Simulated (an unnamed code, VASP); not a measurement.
# Cross-check of HfO2 between VASP and the unnamed code, part 2 of 2

Aim: how closely do two programs agree when they are given the same cell, functional and k mesh? The cell is taken from a series of runs on this material, whose earlier steps may have relaxed, scaled, displaced or heated it; both programs get it as it stands.

VASP 6.6.1 and the unnamed code.

So far. Step 3 (VASP: single point, PBE): The run ends at a pressure of 6.35 GPa, with forces up to 0.069 eV/Å.

### Step 5. VASP: single point, LDA

Level of this step: LDA; plane waves and PAW (Hf_pv, O) (VASP).

A single point takes one fixed geometry, so differences don't come from the geometry; what else differs is listed under the comparison.

Input file INCAR:

```
SYSTEM = HfO2
PREC = Accurate
ENCUT = 520
EDIFF = 1E-06
NELM = 120
ISMEAR = 0
SIGMA = 0.01
LREAL = .FALSE.
ALGO = Normal
GGA = PW92
NBANDS = 56
LASPH = .TRUE.
LORBIT = 11
LWAVE = .FALSE.
LCHARG = .FALSE.
ISIF = 2
GGA_COMPAT = .FALSE.
EFERMI = MIDGAP
KPAR = 2
```

Input file POSCAR:

```
HfO2
1.0
    5.2194633600      0.0000000000      0.0000000000
    0.0000000000      5.0047636900      0.0000000000
    0.0000000000      0.0000000000      5.0326850500
Hf O
4 8
Direct
    0.9669940000      0.7325208200      0.7414403500
    0.5330060000      0.7325208200      0.2414403500
    0.4669940000      0.2674791800      0.7414403500
    0.0330060000      0.2674791800      0.2414403500
    0.6321274500      0.9286454000      0.8792672600
    0.8678725500      0.9286454000      0.3792672600
    0.2339485200      0.5398830500      0.4922923900
    0.2660514800      0.5398830500      0.9922923900
    0.7660514800      0.4601169500      0.9922923900
    0.7339485200      0.4601169500      0.4922923900
    0.1321274500      0.0713546000      0.8792672600
    0.3678725500      0.0713546000      0.3792672600
```

Input file KPOINTS:

```
Automatic mesh
0
Gamma
5 5 5
0 0 0
```

The projector-augmented-wave data sets are Hf_pv and O (LDA family, release 64).

Launch:

```
mpirun -np 2 vasp_std
```

Numbers of over 12 decimals in the logs are rounded to 6 here.

The program printed:

```text
[banner, memory and clock lines left out]
running    2 mpi-ranks, on    1 nodes
[...]
|                                                                             |
|               ----> ADVICE to this user running VASP <----                  |
|                                                                             |
|     You enforced a specific xc type in the INCAR file but a different       |
|     [... a line on the potential file left out ...]
|     I HOPE YOU KNOW WHAT YOU ARE DOING!                                     |
|                                                                             |

 LDA part: xc-table for (Slater(with rela. corr.)+PW92), standard interpolation
 POSCAR, INCAR and KPOINTS ok, starting setup
[...]
entering main loop
       N       E                     dE             d eps       ncg     rms          rms(c)
DAV:   1     0.533716042208E+03    0.53372E+03   -0.50518E+04  3024   0.158E+03
DAV:   2    -0.121803077987E+03   -0.65552E+03   -0.63650E+03  3768   0.402E+02
DAV:   3    -0.153745332811E+03   -0.31942E+02   -0.31821E+02  3592   0.810E+01
DAV:   4    -0.154116932617E+03   -0.37160E+00   -0.37100E+00  3800   0.961E+00
[...]
DAV:  12    -0.132725309279E+03   -0.15776E-06   -0.13182E-04  3616   0.550E-02    0.789E-02
DAV:  13    -0.132725306443E+03    0.28356E-05   -0.32466E-05  3640   0.247E-02    0.146E-02
DAV:  14    -0.132725306096E+03    0.34704E-06   -0.31791E-06  2840   0.995E-03
   1 F= -.13272531E+03 E0= -.13272531E+03  d E =0.000000E+00
```

Hardware: 2 MPI ranks of Intel Xeon at 2.80GHz (Skylake/Cascade Lake), shared host.

Parts of OUTCAR (step 5):

```text
  Total       -6.3953920     -6.3226426     -6.2849677      0.0000000      0.0000000      0.0000000
  in kB      -77.9414657    -77.0548599    -76.5957113      0.0000000      0.0000000      0.0000000
  external PRESSURE =     -77.1973456 kB  Pullay stress =       0.0000000 kB

 POSITION                                       TOTAL-FORCE (eV/Angst)
 -----------------------------------------------------------------------------------
      5.04719      3.66609      3.73144        -0.068045     -0.041265      0.030933
      2.78201      3.66609      1.21509         0.068045     -0.041265      0.030933
      2.43746      1.33867      3.73144        -0.068045      0.041265      0.030933
      0.17227      1.33867      1.21509         0.068045      0.041265      0.030933
      3.29937      4.64765      4.42508         0.029288     -0.002796      0.044999
      4.52983      4.64765      1.90873        -0.029288     -0.002796      0.044999
      1.22109      2.70199      2.47755        -0.026039     -0.074126     -0.075932
      1.38865      2.70199      4.99390         0.026039     -0.074126     -0.075932
      3.99838      2.30278      4.99390         0.026039      0.074126     -0.075932
      3.83082      2.30278      2.47755        -0.026039      0.074126     -0.075932
      0.68963      0.35711      4.42508         0.029288      0.002796      0.044999
      1.92010      0.35711      1.90873        -0.029288      0.002796      0.044999
 -----------------------------------------------------------------------------------
    total drift:                                0.000000      0.000000     -0.001165

  FREE ENERGIE OF THE ION-ELECTRON SYSTEM (eV)
  ---------------------------------------------------
  free  energy   TOTEN  =      -132.7253060960 eV

  energy  without entropy=     -132.7253060960  energy(sigma->0) =     -132.72530610

[... 2 parts as in an earlier step ...]

[... 1 further part left out ...]
[key lines of the parts left out:]
E-fermi :   5.5304
```

The run ends at a pressure of -7.72 GPa, with forces up to 0.11 eV/Å.

### Step 6. The unnamed code: single point, LDA

The same cell, functional (in two slightly different forms) and mesh now go to the unnamed code, which takes its cutoff from its data sets.

The cell is taken from a series of runs on this material, whose earlier steps may have relaxed, scaled, displaced or heated it; both programs get it as it stands.

Input file input.yaml:

```yaml
crystal:
  lattice:
    - [5.21946336, 0.0, 0.0]
    - [0.0, 5.00476369, 0.0]
    - [0.0, 0.0, 5.03268505]
  atoms:
    - { symbol: Hf, position: [0.966994, 0.73252082, 0.74144035] }
    - { symbol: Hf, position: [0.533006, 0.73252082, 0.24144035] }
    - { symbol: Hf, position: [0.466994, 0.26747918, 0.74144035] }
    - { symbol: Hf, position: [0.033006, 0.26747918, 0.24144035] }
    - { symbol: O, position: [0.63212745, 0.9286454, 0.87926726] }
    - { symbol: O, position: [0.86787255, 0.9286454, 0.37926726] }
    - { symbol: O, position: [0.23394852, 0.53988305, 0.49229239] }
    - { symbol: O, position: [0.26605148, 0.53988305, 0.99229239] }
    - { symbol: O, position: [0.76605148, 0.46011695, 0.99229239] }
    - { symbol: O, position: [0.73394852, 0.46011695, 0.49229239] }
    - { symbol: O, position: [0.13212745, 0.0713546, 0.87926726] }
    - { symbol: O, position: [0.36787255, 0.0713546, 0.37926726] }
kpoints:
  mp_grid: { grid: [5, 5, 5] }
scf:
  occupations: { method: fixed }
hamiltonian:
  xc: lda
  pseudopotentials: { kind: paw }
output:
  optics:
    e_range: [0, 14]
    de: 0.05
    sigma: 0.1
    nscf_kmesh: { grid: [4, 4, 4] }
    bands: { spectra_wanted_up_to: 14 }
```

Launch:

```
dft run input.yaml --threads 4 --pin off --max-ram 8192MiB --backend cpu --events-out ev --progress --plain --runs-dir out
```

The program printed:

```text
[...]
Crystal: 12 atoms, lattice volume = 131.465 Å³
Basis set: ecut = 420 eV, 2577 PW (Γ)
Bands: 92, of which v1, the nominal top of the filled ones, is band 76 counted from 1 (75 counted from 0)
Symmetry: 4 space group operations
[...]
k-points: 27 of 125 (time reversal used)
[...]
--- Band table (eV; the first three rows and the last of 27) ---
  k-point 0: bands = [... 72 lower, 14.1413, 14.6709, 14.7842, 14.8378, 19.6444, 19.9087, 20.0225, 20.4688, ... 12 higher]
  k-point 1: bands = [... 72 lower, 13.9088, 14.6084, 14.7125, 14.7371, 19.5286, 19.9054, 19.9381, 20.4087, ... 12 higher]
  k-point 2: bands = [... 72 lower, 14.3639, 14.5644, 14.5945, 14.5989, 19.3392, 19.5165, 19.9600, 20.1354, ... 12 higher]
  k-point 26: bands = [... 72 lower, 13.8134, 14.0413, 14.0927, 14.2653, 19.1898, 19.4760, 19.5047, 19.7860, ... 12 higher]
[key lines of the parts left out:]
SCF converged after 12 iterations
Free energy (F): -66372.432576 eV
Fermi energy:    14.837847 eV
```

It took 96 s on 4 threads of Intel Xeon Platinum 8375C at 2.90GHz (Ice Lake), shared host; peak memory 2.9 GiB.

### Step 7. Differences

What differs besides the data sets and the points named for the pairs above, as far as they apply: the data sets hold 152 valence electrons in the unnamed code (on its default PAW (the set named soft_2) files) and 88 in VASP; VASP's log shows a relativistic correction to its local exchange, the unnamed code's none. Total energies have different zeros and are not compared.

Compared:

| quantity | unnamed code | VASP | difference |
| --- | --- | --- | --- |
| gap on the k mesh (eV) | 4.311 | 4.268 | +0.044 |

A gap on the mesh is an upper bound, since the band edges may lie between its points; neither run holds spin-orbit coupling, which can move the band edges of a compound of Hf.

### Step 8. Summary of results

| Property | Result |
| --- | --- |
| difference in gap on the k mesh (single point, PBE) | 0.045 eV |
| difference in gap on the k mesh (single point, LDA) | 0.044 eV |

In words: The difference in gap on the k mesh is 0.045 eV (single point, PBE), within the 0.08 eV picked in this series as the mark of a large difference. The data sets hold unlike numbers of valence electrons (152 in the unnamed code and 88 in VASP), so part of the differences may come from the potentials. How closely two codes agree says nothing of how well the functional describes the real material.

[Lines on the potential files, build, host, timing and source positions are cut from VASP's logs without a mark.]

[Logs are printed without paths, hosts, clocks, repeated set-up lines and the standing remarks that a program may print on its own settings, such as how far it seeks lower states.]

[Hosts, paths, dates, database ids (printed as entryN), source tags and the programs' standing remarks are cut or masked in the printed files.]

[VASP runs that did not converge can be left out without a line of their own.]
